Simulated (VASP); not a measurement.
# Sn2H7N4F4 (a cell with a defect): single point with PBE

Crystal: Sn2H7N4F4 (a cell with a defect).

```xyz
17
Lattice="0.0000 6.4972 0.0000 5.3463 -1.6243 0.0000 1.3651 0.0000 -4.8523" Properties=species:S:1:pos:R:3 pbc="T T T"
Sn   -0.0002    0.0094   -0.0339
Sn   -0.0189    3.2589    0.0018
F     5.0638    1.7342   -3.6286
F     1.6567   -0.0218   -1.2176
F     5.0819    4.7821   -3.6596
F     1.6543    3.3040   -1.1710
N     2.2122    1.6280   -3.7064
N     4.5612    0.0164   -1.0915
N     2.2444    4.8891   -3.7411
N     4.4701    3.2519   -1.1501
H     1.8748    1.6067   -2.7348
H     3.2483    1.6338   -3.7131
H     3.6352    0.0142   -1.5339
H     1.9636    4.9109   -2.7522
H     4.7435    3.2322   -2.1416
H     3.2800    4.8799   -3.7931
H     3.4356    3.2629   -1.0881
```

```json
{
 "Program": "VASP 6.6.1",
 "Task": "single point",
 "Functional": "PBE",
 "Potentials or basis": "VASP PAW PBE potentials, release 64 (Sn_d, F, N, H)",
 "Cutoff": "520 eV",
 "k mesh": "2 × 3 × 3",
 "Occupations": "fermi-dirac, width 0.05 eV",
 "Spin": "no spin polarisation"
}
```

```
Pressure               : 2.1 GPa
Largest force          : 0.131 eV/Å
Band gap on the k mesh : none (metal or under the smearing width)
```

Forces in eV/Å, atoms in the order of the input:
```
Sn   0.001  0.008  0.000
Sn  -0.007 -0.012 -0.007
F   -0.079  0.006  0.048
F    0.095 -0.014 -0.072
F   -0.085 -0.004  0.048
F    0.103  0.006 -0.065
N    0.024  0.000  0.028
N   -0.017  0.001 -0.041
N    0.017  0.003  0.022
N   -0.002 -0.001 -0.042
H   -0.002  0.000 -0.012
H    0.012 -0.003 -0.003
H   -0.066  0.002  0.114
H   -0.005  0.002 -0.008
H    0.012  0.002 -0.003
H    0.007  0.003 -0.010
H   -0.008  0.001  0.002
```

Stress tensor (GPa, compression positive):
```
 1.32 -0.02  0.37
-0.02  3.39  0.03
 0.37  0.03  1.71
```

Levels at points of the mesh, in eV from the Fermi level:
```tsv
k point	band 40	band 41	band 42	band 43	band 44	band 45
(0.00, 0.00, 0.00)	-1.11	-0.03	0.02	3.35	5.68	6.51
(0.50, 0.00, 0.00)	-1.49	-1.24	0.05	5.10	5.18	7.15
```

Run time: 4.6 min on 1 thread of Intel(R) Xeon(R) Platinum 8375C CPU @ 2.90GHz (Ice Lake), on a shared host, peak memory 0.3 GiB.

Caveat: the k mesh is coarse (spacing up to 0.51 Å⁻¹), so the values aren't converged; an odd number of electrons without spin polarisation forces a metal; a magnetic or distorted state may lie lower.
